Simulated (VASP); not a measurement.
# ScB2 (P6/mmm) in VASP: further runs, part 2 of 2

VASP 6.6.1. The steps go on from the part before.

### Step 4. Single point, r2SCAN (10.66 Å³/atom)

This run uses another cell than the first one, of 10.66 Å³/atom.

POSCAR reads:

```
ScB2
1.0
    3.1988417476      0.0000000000      0.0000000000
   -1.5994208738      2.7702782161      0.0000000000
    0.0000000000      0.0000000000      3.6071536667
Sc B
1 2
Direct
    0.0000000000      0.0000000000      0.0000000000
    0.3333333333      0.6666666667      0.5000000000
    0.6666666667      0.3333333333      0.5000000000
```

INCAR.step1 reads:

```
SYSTEM = ScB2
ALGO     = Normal         ! electronic algorithm
EDIFF    = 1E-4           ! SCF threshold, eV
ENCUT    = 520            ! plane-wave cutoff, eV
GGA      = PE             ! functional
ISMEAR   = 0              ! smearing method
LASPH    = .True.         ! aspherical terms in the spheres
LCHARG   = .False.        ! write CHGCAR
LREAL    = .False.        ! projectors in reciprocal space
LWAVE    = .True.         ! write WAVECAR
NBANDS   = 16             ! bands
NELM     = 100            ! most SCF steps
PREC     = Accurate       ! precision mode
SIGMA    = 0.1            ! smearing width, eV
```

INCAR.step2 reads:

```
SYSTEM = ScB2
ALGO     = Normal         ! electronic algorithm
EDIFF    = 1E-6           ! SCF threshold, eV
ENCUT    = 520            ! plane-wave cutoff, eV
ISIF     = 2              ! what is computed and relaxed
ISMEAR   = 0              ! smearing method
ISTART   = 1            
LASPH    = .True.         ! aspherical terms in the spheres
LCHARG   = .False.        ! write CHGCAR
LMIXTAU  = .True.       
LREAL    = .False.        ! projectors in reciprocal space
LWAVE    = .False.        ! write WAVECAR
METAGGA  = R2SCAN         ! meta-GGA
NBANDS   = 16             ! bands
NELM     = 100            ! most SCF steps
PREC     = Accurate       ! precision mode
SIGMA    = 0.1            ! smearing width, eV
```

KPOINTS reads:

```
k-points
0
Gamma
  15 15 12
  0 0 0
```

Potentials or basis: VASP PAW PBE potentials, release 64 (Sc_sv, B).

On the command line:

```bash
> cat potpaw_PBE.64/Sc_sv/POTCAR potpaw_PBE.64/B/POTCAR > POTCAR
> cp INCAR.step1 INCAR
> mpirun -np 1 vasp_std > vasp.out
> cp INCAR.step2 INCAR
> mpirun -np 1 vasp_std > vasp.out
```

OUTCAR:

```text
SYSTEM = ScB2
   EDIFF = 1E-6
   ENCUT = 520
   ISIF = 2
   ISMEAR = 0
   ISTART = 1
   LASPH = .True.
   LREAL = .False.
   METAGGA = R2SCAN
   NELM = 100
   PREC = Accurate

 ion  position               nearest neighbor table
   1  0.000  0.000  0.000-   2 2.58   3 2.58   2 2.58   3 2.58   2 2.58   2 2.58   3 2.58   3 2.58
                             3 2.58   3 2.58   2 2.58   2 2.58
   2  0.333  0.667  0.500-   3 1.85   3 1.85   3 1.85   1 2.58   1 2.58   1 2.58   1 2.58   1 2.58
                             1 2.58
   3  0.667  0.333  0.500-   2 1.85   2 1.85   2 1.85   1 2.58   1 2.58   1 2.58   1 2.58   1 2.58
                             1 2.58

  LATTYP: Found a hexagonal cell.
 ALAT       =     3.1988417476
 C/A-ratio  =     1.1276436758

  Lattice vectors:

 A1 = (   3.1988417476,   0.0000000000,   0.0000000000)
 A2 = (  -1.5994208738,   2.7702782161,   0.0000000000)
 A3 = (   0.0000000000,   0.0000000000,   3.6071536667)

Analysis of symmetry for initial positions (statically):
=====================================================================
 Subroutine PRICEL returns:
 Original cell was already a primitive cell.

 Routine SETGRP: Setting up the symmetry group for a
 hexagonal supercell.

 Subroutine GETGRP returns: Found 24 space group operations
 (whereof 24 operations were pure point group operations)
 out of a pool of 24 trial point group operations.

The static configuration has the point symmetry D_6h.

Analysis of symmetry for dynamics (positions and initial velocities):
=====================================================================
 Subroutine PRICEL returns:
 Original cell was already a primitive cell.

 Routine SETGRP: Setting up the symmetry group for a
 hexagonal supercell.

 Subroutine GETGRP returns: Found 24 space group operations
 (whereof 24 operations were pure point group operations)
 out of a pool of 24 trial point group operations.

The dynamic configuration has the point symmetry D_6h.

 Subroutine INISYM returns: Found 24 space group operations
 (whereof 24 operations are pure point group operations),
 and found     1 'primitive' translations

----------------------------------------------------------------------------------------

                                     Primitive cell

  volume of cell :      31.9654

  direct lattice vectors                    reciprocal lattice vectors
     3.198841748  0.000000000  0.000000000     0.312613152  0.180487287  0.000000000
    -1.599420874  2.770278216  0.000000000     0.000000000  0.360974574  0.000000000
     0.000000000  0.000000000  3.607153667     0.000000000  0.000000000  0.277226892

  length of vectors
     3.198841748  3.198841748  3.607153667     0.360974574  0.360974574  0.277226892

  position of ions in fractional coordinates (direct lattice)
     0.000000000  0.000000000  0.000000000
     0.333333333  0.666666667  0.500000000
     0.666666667  0.333333333  0.500000000

  ion indices of the primitive-cell ions
   primitive index   ion index
                 1           1
                 2           2
                 3           3

----------------------------------------------------------------------------------------

 KPOINTS: k-points

Automatic generation of k-mesh.
 Grid dimensions read from file:
 generate k-points for:   15   15   12

 Generating k-lattice:

  Cartesian coordinates                     Fractional coordinates (reciprocal lattice)
     0.020840877  0.012032486  0.000000000     0.066666667  0.000000000  0.000000000
     0.000000000  0.024064972  0.000000000     0.000000000  0.066666667  0.000000000
     0.000000000  0.000000000  0.023102241     0.000000000  0.000000000  0.083333333

  Length of vectors
     0.024064972  0.024064972  0.023102241

  Shift w.r.t. Gamma in fractional coordinates (k-lattice)
     0.000000000  0.000000000  0.000000000

 Subroutine IBZKPT returns following result:
 ===========================================

 Found    189 irreducible k-points:

 Following reciprocal coordinates:
            Coordinates               Weight
  0.000000  0.000000  0.000000      1.000000
  0.066667  0.000000  0.000000      6.000000
  0.133333  0.000000  0.000000      6.000000
  0.200000  0.000000  0.000000      6.000000
  0.266667  0.000000  0.000000      6.000000
  0.333333 -0.000000  0.000000      6.000000
[... 16 lines left out ...]
  0.333333  0.200000  0.000000     12.000000
  0.400000  0.200000  0.000000      6.000000
 [... further k-points ...]
   k-points           NKPTS =    189   k-points in BZ     NKDIM =    189   number of bands    NBANDS=     16
   number of dos      NEDOS =    301   number of ions     NIONS =      3
   total plane-waves  NPLWV =  16128
   dimension x,y,z NGX =    24 NGY =   24 NGZ =   28
   dimension x,y,z NGXF=    48 NGYF=   48 NGZF=   56
   ions per type =               1   2
   NGX,Y,Z   is equivalent  to a cutoff of  12.47, 12.47, 12.90 a.u.
   NGXF,Y,Z  is equivalent  to a cutoff of  24.95, 24.95, 25.81 a.u.
 SYSTEM =  ScB2
   PREC   = accura    normal or accurate (medium, high low for compatibility)
   ISTART =      1    job   : 0-new  1-cont  2-samecut
   ICHARG =      0    charge: 1-file 2-atom 10-const
   ISPIN  =      1    spin polarized calculation?
   LNONCOLLINEAR =      F non collinear calculations
   LSORBIT =      F    spin-orbit coupling
   LASPH  =      T    aspherical Exc in radial PAW
   ENCUT  =  520.0 eV  38.22 Ry    6.18 a.u.   5.95  5.95  6.71*2*pi/ulx,y,z
   NELM   =    100;   NELMIN=  2; NELMDL=  0     # of ELM steps
   EDIFF  = 0.1E-05   stopping-criterion for ELM
   LREAL  =      F    real-space projection
   EDIFFG = 0.1E-04   stopping-criterion for IOM
   NSW    =      0    number of steps for IOM
   IBRION =     -1    ionic relax: 0-MD 1-quasi-New 2-CG
   NFREE  =      0    steps in history (QN), initial steepest desc. (CG)
   ISIF   =      2    stress and relaxation
   ISYM   =      2    0-nonsym 1-usesym 2-fastsym
   POTIM  = 0.5000    time-step for ionic-motion
   TEBEG  =    0.0;   TEEND  =   0.0 temperature during run
   PSTRESS=    0.0 pullay stress
   NELECT =      17.0000    total number of electrons
   NUPDOWN=      -1.0000    fix difference up-down
   EMIN   =  10.00;   EMAX   =-10.00  energy-range for DOS
   EFERMI =   0.00;   METHOD = LEGACY
   ISMEAR =     0;   SIGMA  =   0.10  broadening in eV -4-tet -1-fermi 0-gaus
   EFERMI_NEDOS =   21; number of points for ismear=-14 and -15
   IALGO  =     38    algorithm
   IMIX   =      4    mixing-type and parameters
     AMIX     =   0.40;   BMIX     =  1.00
     AMIX_MAG =   1.60;   BMIX_MAG =  1.00
  volume/ion in A,a.u.               =      10.66        71.90
  Fermi-wavevector in a.u.,A,eV,Ry     =   1.326369  2.506473 23.936097  1.759253
  Thomas-Fermi vector in A             =   2.455760
   LORBIT       =      0    0 simple, 1 ext, 2 COOP (PROOUT), +10 PAW based schemes
   METAGGA = R2SCAN    functional components
   LHFCALC =     F    Hartree Fock is set to
   AEXX    =    0.0000 exact exchange contribution
   IVDW    =     0    specifies the selected vdW correction
   LEPSILON=     F    determine dielectric tensor
   LRPA    =     F    only Hartree local field effects (RPA)
 non-spin polarized calculation
 Gauss-broadening in eV      SIGMA  =   0.10
  energy-cutoff  :      520.00
  volume of cell :       31.97
 maximum number of plane-waves:       878
 NGX is ok and might be reduce to    24
   NGX = 11   NGY = 11   NGZ = 13

 number of electron      16.9999997 magnetization

 Free energy of the ion-electron system (eV)
  ---------------------------------------------------
  ext. energy  EPLUGINS =         0.00000000
  ---------------------------------------------------
  free energy    TOTEN  =       -28.69757606 eV

  energy without entropy =      -28.69302882  energy(sigma->0) =      -28.69530244

 E-fermi :   5.7631     XC(G=0): -12.4010

 val. band max:        5.7570322710   @ k =   0.2667   0.0667   0.3333
 cond. band min:       5.7688120515   @ k =   0.3333   0.1333   0.1667
 fundamental gap:      0.0117797805
 Fermi energy:         5.7631126566

 k-point     1 :       0.0000    0.0000    0.0000
  band No.  band energies     occupation
      1     -44.9869      2.00000
      2     -22.7271      2.00000
      3     -22.4546      2.00000
      4     -22.4546      2.00000
      5      -6.5224      2.00000
      6       3.7901      2.00000
[... 8 lines left out ...]
     15      12.2888      0.00000
     16      12.3611      0.00000
[... 419 lines left out ...]
 k-point    24 :       0.4000    0.2000    0.0000
  band No.  band energies     occupation
      1     -44.9263      2.00000
      2     -22.8310      2.00000
      3     -22.6458      2.00000
      4     -22.6416      2.00000
      5      -2.2684      2.00000
      6      -1.7150      2.00000
[... 8 lines left out ...]
     15      14.7790      0.00000
     16      15.6110      0.00000

 [... further k-points ...]
[... 5 lines left out ...]
  --------------------------------------------------------------------------------------
  -------------------------------------------------------------------------------------
  Total       -1.9064279     -1.9064279     -1.8450247      0.0000000      0.0000000      0.0000000
  in kB      -95.5542897    -95.5542897    -92.4766277      0.0000000      0.0000000      0.0000000
  external PRESSURE =     -94.5284024 kB  Pullay stress =       0.0000000 kB

 VOLUME and BASIS-vectors are now :
 -----------------------------------------------------------------------------
  energy-cutoff  :      520.00
  volume of cell :       31.97
      direct lattice vectors                 reciprocal lattice vectors
     3.198841748  0.000000000  0.000000000     0.312613152  0.180487287  0.000000000
    -1.599420874  2.770278216  0.000000000     0.000000000  0.360974574  0.000000000
     0.000000000  0.000000000  3.607153667     0.000000000  0.000000000  0.277226892

 POSITION                                       TOTAL-FORCE (eV/Angst)
 -----------------------------------------------------------------------------------
      0.00000      0.00000      0.00000         0.000000      0.000000     -0.000000
     -0.00000      1.84685      1.80358        -0.000000     -0.000000      0.000000
      1.59942      0.92343      1.80358         0.000000      0.000000     -0.000000
 -----------------------------------------------------------------------------------
    total drift:                               -0.000000      0.000000     -0.000000

  FREE ENERGIE OF THE ION-ELECTRON SYSTEM (eV)
  ---------------------------------------------------
  free  energy   TOTEN  =       -28.6975760602 eV

  energy  without entropy=      -28.6930288202  energy(sigma->0) =      -28.69530244
```

Wall time 5.9 min (1 thread of Intel Xeon 8259CL, shared host); peak memory 0.22 GiB.

What came out:

| Quantity | Value |
| --- | --- |
| Free energy | -28.6976 eV |
| Pressure | -9.5 GPa |
| Band gap on the k mesh | zero (an odd number of electrons rules out a gap without spin polarisation) |

Caveat: the cell stands under tension; the PAW data sets were made with another functional, which shifts forces and pressure a little.

### Step 5. Relaxation of shape and atoms at fixed volume, r2SCAN (9.45 Å³/atom)

This run uses another cell than the first one, of 9.45 Å³/atom.

POSCAR reads:

```
ScB2
1.0
    3.0814967530      0.0000000000      0.0000000000
   -1.5407483765      2.6686544697      0.0000000000
    0.0000000000      0.0000000000      3.4470589767
Sc B
1 2
Direct
    0.0000000000      0.0000000000      0.0000000000
    0.3333333333      0.6666666667      0.5000000000
    0.6666666667      0.3333333333      0.5000000000
```

INCAR.step1 reads:

```
SYSTEM = ScB2
PREC = Accurate ; ENCUT = 600
ISMEAR = 0 ; SIGMA = 0.1
LREAL = .False. ; LASPH = .True.
NELM = 100 ; GGA = PE
ALGO = Normal ; EDIFF = 1E-4
LWAVE = .True. ; LCHARG = .False.
```

INCAR.step2 reads:

```
SYSTEM = ScB2
PREC = Accurate ; ENCUT = 600
EDIFF = 1E-6 ; ISMEAR = 0
SIGMA = 0.1 ; LREAL = .False.
LASPH = .True. ; NELM = 100
ALGO = Normal ; ISIF = 4
LWAVE = .False. ; LCHARG = .False.
METAGGA = R2SCAN ; LMIXTAU = .True.
IBRION = 2 ; NSW = 50
EDIFFG = -0.01 ; ISTART = 1
```

KPOINTS reads:

```
regular mesh
0
Gamma
  15 15 12
  0 0 0
```

On the command line:

```bash
> cat potpaw_PBE.64/Sc_sv/POTCAR potpaw_PBE.64/B/POTCAR > POTCAR
> cp INCAR.step1 INCAR
> mpirun -np 1 vasp_std > vasp.out
> cp INCAR.step2 INCAR
> mpirun -np 1 vasp_std > vasp.out
```

It took 13 min on 1 thread of Intel Xeon 8259CL, shared host; peak memory 0.24 GiB.

The run converged. Its results:

```yaml
Free_energy: -28.6638 eV
Energy_gained_by_relaxing: 0.0 meV/atom
Ionic_steps: 2
Pressure_after_relaxing: 14.7 GPa
Band_gap_on_the_k_mesh: zero (an odd number of electrons rules out a gap without spin polarisation)
```

Stress tensor (GPa, compression positive):
```
14.69  0.00  0.00
 0.00 14.69  0.00
 0.00  0.00 14.79
```

Final structure:
```cif
data_structure
_symmetry_space_group_name_H-M 'P 1'
_symmetry_Int_Tables_number 1
_cell_length_a 3.0833
_cell_length_b 3.0833
_cell_length_c 3.4430
_cell_angle_alpha 90.000
_cell_angle_beta 90.000
_cell_angle_gamma 120.000
_cell_volume 28.35
loop_
_atom_site_label
_atom_site_type_symbol
_atom_site_fract_x
_atom_site_fract_y
_atom_site_fract_z
_atom_site_occupancy
Sc1 Sc 0.00000 0.00000 0.00000 1
B1 B 0.33333 0.66667 0.50000 1
B2 B 0.66667 0.33333 0.50000 1
```

Levels at points of the mesh, in eV from the Fermi level:
| k point | band 6 | band 7 | band 8 | band 9 | band 10 | band 11 |
| --- | --- | --- | --- | --- | --- | --- |
| (0.00, 0.00, 0.00) | -1.79 | -1.02 | -1.02 | -0.34 | 4.57 | 4.57 |
| (0.00, 0.00, 0.50) | -6.36 | 0.47 | 0.47 | 2.16 | 2.16 | 2.73 |

Caveat: the PAW data sets were made with another functional, which shifts forces and pressure a little.

### Step 6. Summary

| task | cell | cutoff (eV) | gap on the mesh (eV) | pressure (GPa) |
| --- | --- | --- | --- | --- |
| single point | a = 3.114, b = 3.114, c = 3.483 Å, angles 90.0, 90.0, 120.0°, 3 atoms | 520 | none | 7.3 |
| single point | a = 3.171, b = 3.171, c = 3.566 Å, angles 90.0, 90.0, 120.0°, 3 atoms | 520 | none | -4.7 |
| single point | a = 3.199, b = 3.199, c = 3.607 Å, angles 90.0, 90.0, 120.0°, 3 atoms | 520 | none | -9.5 |
| relaxation of shape and atoms at fixed volume | relaxed from a = 3.081, b = 3.081, c = 3.447 Å, angles 90.0, 90.0, 120.0°, 3 atoms | 600 | none | 14.7 |

Alike in all rows: level r2SCAN; potentials or basis VASP PAW PBE potentials, release 64 (Sc_sv, B); no spin polarisation; k mesh 15 × 15 × 12; smearing gaussian 0.1 eV.

Caveats: the PAW data sets were made with another functional, which shifts forces and pressure a little; the cell stands under tension (at least some runs); the cell stands under pressure (at least some runs).

Total energies depend on the potentials used, so only differences within one code and one set of settings carry meaning.
